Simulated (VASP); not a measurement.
# SrSn3Pd (I4mm) in VASP: single point with r2SCAN

Aim: the single point of SrSn3Pd with r2SCAN.

Program: VASP 6.6.1. These are calculated values, not measurements. Logs are shortened: lines on timing, memory, paths and dates and some standing lists are left out, and cuts for length are marked.

## (1) The cell of the first run

It takes space group I4mm (No. 107, tetragonal). The conventional cell has a = 4.737 Å, b = 4.737 Å, c = 11.057 Å, α = 90.00°, β = 90.00°, γ = 90.00°. Sr (site symmetry 4mm) has 13 Sn at 3.48 to 4.57 Å and 5 Pd at 3.71 to 3.93 Å and 4 Sr at 4.74 Å within 4.8 Å. Within 3.7 Å of Sn (site symmetry 2mm) lie 2 Pd at 2.64 Å and 6 Sn at 2.98 to 3.35 Å and 4 Sr at 3.64 Å. Sn (site symmetry 4mm) has 1 Pd at 2.56 Å and 4 Sn at 2.98 Å and 4 Sr at 3.48 Å within 3.5 Å. Pd (site symmetry 4mm) has 5 Sn at 2.56 to 2.64 Å within 3.4 Å.

## (2) Single point, r2SCAN

Input file POSCAR:

```
SrSn3Pd
1.0
   -2.3683478300      2.3683478300      5.5287336900
    2.3683478300     -2.3683478300      5.5287336900
    2.3683478300      2.3683478300     -5.5287336900
Sr Sn Pd
1 3 1
Direct
   -0.0033184099     -0.0033184099      0.0000000000
    0.7463900176      0.2463900176      0.5000000000
    0.2463900176      0.7463900176      0.5000000000
    0.4101739959      0.4101739959      0.0000000000
    0.6413643888      0.6413643888      0.0000000000
```

Input file INCAR.step1:

```
  ALGO = Normal
  EDIFF = 1E-4
  ENCUT = 520
  GGA = PE
  ISMEAR = -1
  LASPH = T
  LCHARG = F
  LREAL = F
  LWAVE = T
  NBANDS = 39
  NELM = 80
  PREC = Accurate
  SIGMA = 0.1
```

Input file INCAR.step2:

```
  ALGO = Normal
  EDIFF = 1E-7
  ENCUT = 520
  ISIF = 2
  ISMEAR = -1
  ISTART = 1
  LASPH = T
  LCHARG = F
  LMIXTAU = T
  LREAL = F
  LWAVE = F
  METAGGA = R2SCAN
  NBANDS = 39
  NELM = 80
  PREC = Accurate
  SIGMA = 0.1
```

Input file KPOINTS:

```
k-points
0
Gamma
  10 10 10
```

Potentials or basis: VASP PAW PBE potentials, release 64 (Sr_sv, Sn_d, Pd).

Started as:

```bash
$ cat potpaw_PBE.64/Sr_sv/POTCAR potpaw_PBE.64/Sn_d/POTCAR potpaw_PBE.64/Pd/POTCAR > POTCAR
$ cp INCAR.step1 INCAR
$ mpirun -np 1 vasp_std > vasp.out
$ cp INCAR.step2 INCAR
$ mpirun -np 1 vasp_std > vasp.out
```

OUTCAR:

```text
EDIFF = 1E-7
   ENCUT = 520
   ISIF = 2
   ISMEAR = -1
   ISTART = 1
   LASPH = T
   LREAL = F
   METAGGA = R2SCAN
   NELM = 80
   PREC = Accurate

 ion  position               nearest neighbor table
   1  0.997  0.997  0.000-   4 3.48   4 3.48   4 3.48   4 3.48   3 3.64   3 3.64   2 3.64   2 3.64
                             2 3.64   3 3.64   3 3.64   2 3.64   5 3.71   5 3.71   5 3.71   5 3.71
   2  0.746  0.246  0.500-   5 2.64   5 2.64   4 2.98   4 2.98   3 3.35   3 3.35   3 3.35   3 3.35
                             1 3.64   1 3.64   1 3.64   1 3.64
   3  0.246  0.746  0.500-   5 2.64   5 2.64   4 2.98   4 2.98   2 3.35   2 3.35   2 3.35   2 3.35
                             1 3.64   1 3.64   1 3.64   1 3.64
   4  0.410  0.410  0.000-   5 2.56   3 2.98   2 2.98   3 2.98   2 2.98   1 3.48   1 3.48   1 3.48
                             1 3.48
   5  0.641  0.641  0.000-   4 2.56   2 2.64   3 2.64   2 2.64   3 2.64   1 3.71   1 3.71   1 3.71
                             1 3.71   1 3.93

  LATTYP: Found a body centered tetragonal cell.
 ALAT       =     4.7366956600
 C/A-ratio  =     2.3344263963

  Lattice vectors:

 A1 = (  -2.3683478300,   2.3683478300,   5.5287336900)
 A2 = (   2.3683478300,  -2.3683478300,   5.5287336900)
 A3 = (   2.3683478300,   2.3683478300,  -5.5287336900)

Analysis of symmetry for initial positions (statically):
=====================================================================
 Subroutine PRICEL returns:
 Original cell was already a primitive cell.

 Routine SETGRP: Setting up the symmetry group for a
 body centered tetragonal supercell.

 Subroutine GETGRP returns: Found  8 space group operations
 (whereof  8 operations were pure point group operations)
 out of a pool of 16 trial point group operations.

The static configuration has the point symmetry C_4v.

Analysis of symmetry for dynamics (positions and initial velocities):
=====================================================================
 Subroutine PRICEL returns:
 Original cell was already a primitive cell.

 Routine SETGRP: Setting up the symmetry group for a
 body centered tetragonal supercell.

 Subroutine GETGRP returns: Found  8 space group operations
 (whereof  8 operations were pure point group operations)
 out of a pool of 16 trial point group operations.

The dynamic configuration has the point symmetry C_4v.

 Subroutine INISYM returns: Found  8 space group operations
 (whereof  8 operations are pure point group operations),
 and found     1 'primitive' translations

----------------------------------------------------------------------------------------

                                     Primitive cell

  volume of cell :     124.0442

  direct lattice vectors                    reciprocal lattice vectors
    -2.368347830  2.368347830  5.528733690     0.000000000  0.211117638  0.090436622
     2.368347830 -2.368347830  5.528733690     0.211117638  0.000000000  0.090436622
     2.368347830  2.368347830 -5.528733690     0.211117638  0.211117638  0.000000000

  length of vectors
     6.464134830  6.464134830  6.464134830     0.229672462  0.229672462  0.298565427

  position of ions in fractional coordinates (direct lattice)
     0.996681590  0.996681590  0.000000000
     0.746390018  0.246390018  0.500000000
     0.246390018  0.746390018  0.500000000
     0.410173996  0.410173996  0.000000000
     0.641364389  0.641364389  0.000000000

  ion indices of the primitive-cell ions
   primitive index   ion index
                 1           1
                 2           2
                 3           3
                 4           4
                 5           5

----------------------------------------------------------------------------------------

 KPOINTS: k-points

Automatic generation of k-mesh.
 Grid dimensions read from file:
 generate k-points for:   10   10   10

 Generating k-lattice:

  Cartesian coordinates                     Fractional coordinates (reciprocal lattice)
     0.000000000  0.021111764  0.009043662     0.100000000 -0.000000000  0.000000000
     0.021111764  0.000000000  0.009043662    -0.000000000  0.100000000  0.000000000
     0.021111764  0.021111764  0.000000000     0.000000000  0.000000000  0.100000000

  Length of vectors
     0.022967246  0.022967246  0.029856543

  Shift w.r.t. Gamma in fractional coordinates (k-lattice)
     0.000000000  0.000000000  0.000000000

 Subroutine IBZKPT returns following result:
 ===========================================

 Found    102 irreducible k-points:

 Following reciprocal coordinates:
            Coordinates               Weight
  0.000000  0.000000  0.000000      1.000000
  0.100000  0.000000 -0.000000      8.000000
  0.200000  0.000000 -0.000000      8.000000
  0.300000 -0.000000  0.000000      8.000000
  0.400000 -0.000000  0.000000      8.000000
  0.500000 -0.000000  0.000000      4.000000
[... 16 lines left out ...]
  0.300000  0.300000  0.000000      8.000000
  0.400000  0.300000  0.000000     16.000000
 [... further k-points ...]
   k-points           NKPTS =    102   k-points in BZ     NKDIM =    102   number of bands    NBANDS=     39
   number of dos      NEDOS =    301   number of ions     NIONS =      5
   total plane-waves  NPLWV = 110592
   dimension x,y,z NGX =    48 NGY =   48 NGZ =   48
   dimension x,y,z NGXF=    96 NGYF=   96 NGZF=   96
   ions per type =               1   3   1
   NGX,Y,Z   is equivalent  to a cutoff of  12.34, 12.34, 12.34 a.u.
   NGXF,Y,Z  is equivalent  to a cutoff of  24.69, 24.69, 24.69 a.u.
 SYSTEM =  unknown system
   PREC   = accura    normal or accurate (medium, high low for compatibility)
   ISTART =      1    job   : 0-new  1-cont  2-samecut
   ICHARG =      0    charge: 1-file 2-atom 10-const
   ISPIN  =      1    spin polarized calculation?
   LNONCOLLINEAR =      F non collinear calculations
   LSORBIT =      F    spin-orbit coupling
   LASPH  =      T    aspherical Exc in radial PAW
   ENCUT  =  520.0 eV  38.22 Ry    6.18 a.u.  12.02 12.02 12.02*2*pi/ulx,y,z
   NELM   =     80;   NELMIN=  2; NELMDL=  0     # of ELM steps
   EDIFF  = 0.1E-06   stopping-criterion for ELM
   LREAL  =      F    real-space projection
   EDIFFG = 0.1E-05   stopping-criterion for IOM
   NSW    =      0    number of steps for IOM
   IBRION =     -1    ionic relax: 0-MD 1-quasi-New 2-CG
   NFREE  =      0    steps in history (QN), initial steepest desc. (CG)
   ISIF   =      2    stress and relaxation
   ISYM   =      2    0-nonsym 1-usesym 2-fastsym
   POTIM  = 0.5000    time-step for ionic-motion
   TEBEG  =    0.0;   TEEND  =   0.0 temperature during run
   PSTRESS=    0.0 pullay stress
   NELECT =      62.0000    total number of electrons
   NUPDOWN=      -1.0000    fix difference up-down
   EMIN   =  10.00;   EMAX   =-10.00  energy-range for DOS
   EFERMI =   0.00;   METHOD = LEGACY
   ISMEAR =    -1;   SIGMA  =   0.10  broadening in eV -4-tet -1-fermi 0-gaus
   EFERMI_NEDOS =   21; number of points for ismear=-14 and -15
   IALGO  =     38    algorithm
   IMIX   =      4    mixing-type and parameters
     AMIX     =   0.40;   BMIX     =  1.00
     AMIX_MAG =   1.60;   BMIX_MAG =  1.00
  volume/ion in A,a.u.               =      24.81       167.42
  Fermi-wavevector in a.u.,A,eV,Ry     =   1.299211  2.455154 22.965960  1.687950
  Thomas-Fermi vector in A             =   2.430490
   LORBIT       =      0    0 simple, 1 ext, 2 COOP (PROOUT), +10 PAW based schemes
   METAGGA = R2SCAN    functional components
   LHFCALC =     F    Hartree Fock is set to
   AEXX    =    0.0000 exact exchange contribution
   IVDW    =     0    specifies the selected vdW correction
   LEPSILON=     F    determine dielectric tensor
   LRPA    =     F    only Hartree local field effects (RPA)
 non-spin polarized calculation
  energy-cutoff  :      520.00
  volume of cell :      124.04
 maximum number of plane-waves:      3372
   NGX = 25   NGY = 25   NGZ = 25

 number of electron      62.0000004 magnetization

 Free energy of the ion-electron system (eV)
  ---------------------------------------------------
  ext. energy  EPLUGINS =         0.00000000
  ---------------------------------------------------
  free energy    TOTEN  =      -115.17631543 eV

  energy without entropy =     -115.12250618  energy(sigma->0) =     -115.14941080

 E-fermi :   7.6593     XC(G=0): -11.2578

 val. band max:        7.6550197389   @ k =  -0.2000  -0.4000   0.2000
 cond. band min:       7.6639885457   @ k =  -0.1000   0.4000   0.1000
 fundamental gap:      0.0089688068
 Fermi energy:         7.6593363400

 k-point     1 :       0.0000    0.0000    0.0000
  band No.  band energies     occupation
      1     -29.7571      2.00000
      2     -14.6701      2.00000
      3     -14.6521      2.00000
      4     -14.6369      2.00000
      5     -14.6369      2.00000
      6     -14.5450      2.00000
[... 31 lines left out ...]
     38      11.8535      0.00000
     39      12.3382      0.00000

 k-point     2 :       0.1000    0.0000   -0.0000
  band No.  band energies     occupation
      1     -29.7570      2.00000
      2     -14.6645      2.00000
      3     -14.6557      2.00000
      4     -14.6357      2.00000
      5     -14.6273      2.00000
      6     -14.5476      2.00000
[... 31 lines left out ...]
     38      12.2011      0.00000
     39      12.4805      0.00000

 k-point     3 :       0.2000    0.0000   -0.0000
  band No.  band energies     occupation
      1     -29.7566      2.00000
      2     -14.6557      2.00000
      3     -14.6510      2.00000
      4     -14.6299      2.00000
      5     -14.6110      2.00000
      6     -14.5555      2.00000
[... 31 lines left out ...]
     38      12.2929      0.00000
     39      12.5028      0.00000

 k-point     4 :       0.3000   -0.0000    0.0000
  band No.  band energies     occupation
      1     -29.7562      2.00000
      2     -14.6480      2.00000
      3     -14.6418      2.00000
      4     -14.6090      2.00000
      5     -14.5968      2.00000
      6     -14.5679      2.00000
[... 31 lines left out ...]
     38      12.3959      0.00000
     39      12.5532      0.00000
[... 754 lines left out ...]
     38      12.3200      0.00000
     39      12.6265      0.00000

 k-point    23 :       0.3000    0.3000    0.0000
  band No.  band energies     occupation
      1     -29.7554      2.00000
      2     -14.6542      2.00000
      3     -14.6308      2.00000
      4     -14.5874      2.00000
      5     -14.5857      2.00000
      6     -14.5662      2.00000
[... 31 lines left out ...]
     38      12.6286      0.00000
     39      12.6454      0.00000

 k-point    24 :       0.4000    0.3000    0.0000
  band No.  band energies     occupation
      1     -29.7551      2.00000
      2     -14.6459      2.00000
      3     -14.6291      2.00000
      4     -14.5986      2.00000
      5     -14.5713      2.00000
      6     -14.5575      2.00000
[... 31 lines left out ...]
     38      12.5529      0.00000
     39      12.7912      0.00000

 [... further k-points ...]

------------------------ aborting loop because EDIFF is reached ----------------------------------------

  FORCE on cell =-STRESS in cart. coord.  units (eV):
  Direction    XX          YY          ZZ          XY          YZ          ZX
  --------------------------------------------------------------------------------------
  -------------------------------------------------------------------------------------
  Total        3.5514175      3.5514175      3.6776764      0.0000000      0.0000000     -0.0000000
  in kB       45.8707334     45.8707334     47.5015151      0.0000000      0.0000000     -0.0000000
  external PRESSURE =      46.4143273 kB  Pullay stress =       0.0000000 kB

 VOLUME and BASIS-vectors are now :
 -----------------------------------------------------------------------------
  energy-cutoff  :      520.00
  volume of cell :      124.04
      direct lattice vectors                 reciprocal lattice vectors
    -2.368347830  2.368347830  5.528733690     0.000000000  0.211117638  0.090436622
     2.368347830 -2.368347830  5.528733690     0.211117638  0.000000000  0.090436622
     2.368347830  2.368347830 -5.528733690     0.211117638  0.211117638  0.000000000

 POSITION                                       TOTAL-FORCE (eV/Angst)
 -----------------------------------------------------------------------------------
      0.00000      0.00000     11.02077        -0.000000     -0.000000      0.004555
      0.00000      2.36835      2.72445        -0.000000      0.000000      0.009221
      2.36835      0.00000      2.72445         0.000000     -0.000000      0.009221
      0.00000      0.00000      4.53549         0.000000      0.000000     -0.013661
      0.00000      0.00000      7.09187         0.000000      0.000000     -0.009336
 -----------------------------------------------------------------------------------
    total drift:                               -0.000019     -0.000019     -0.000107

  FREE ENERGIE OF THE ION-ELECTRON SYSTEM (eV)
  ---------------------------------------------------
  free  energy   TOTEN  =      -115.1763154338 eV

  energy  without entropy=     -115.1225061755  energy(sigma->0) =     -115.14941080
```

Wall time 21 min (1 thread of Intel Xeon 6975P-C (Granite Rapids), shared host); peak memory 0.69 GiB.

What came out:

```yaml
Free_energy: -115.1763 eV
Pressure: 4.6 GPa
Largest_force: 0.014 eV/Å
Band_gap_on_the_k_mesh: zero (bands 31 and 32 overlap by 1.63 eV)
```

Forces in eV/Å, atoms in the order of the input:
```
Sr   0.000  0.000  0.005
Sn   0.000  0.000  0.009
Sn   0.000  0.000  0.009
Sn   0.000  0.000 -0.014
Pd   0.000  0.000 -0.009
```

Levels at points of the mesh, in eV from the Fermi level:
```tsv
k point	band 28	band 29	band 30	band 31	band 32	band 33	band 34	band 35
(0.00, 0.00, 0.00)	-2.68	-2.03	-2.03	0.28	0.28	0.67	1.10	3.76
(0.50, 0.00, 0.00)	-3.11	-1.86	-0.78	-0.31	0.05	1.30	1.50	2.00
(0.50, 0.50, 0.00)	-3.46	-2.76	-2.38	-2.21	1.76	2.26	3.23	3.94
(0.50, 0.50, 0.50)	-2.85	-2.39	-0.09	1.07	1.67	1.67	2.33	2.62
```

Caveat: the cell stands under pressure; the PAW data sets were made with another functional, which shifts forces and pressure a little; spin-orbit coupling is left out, which moves the levels of the heavy elements.
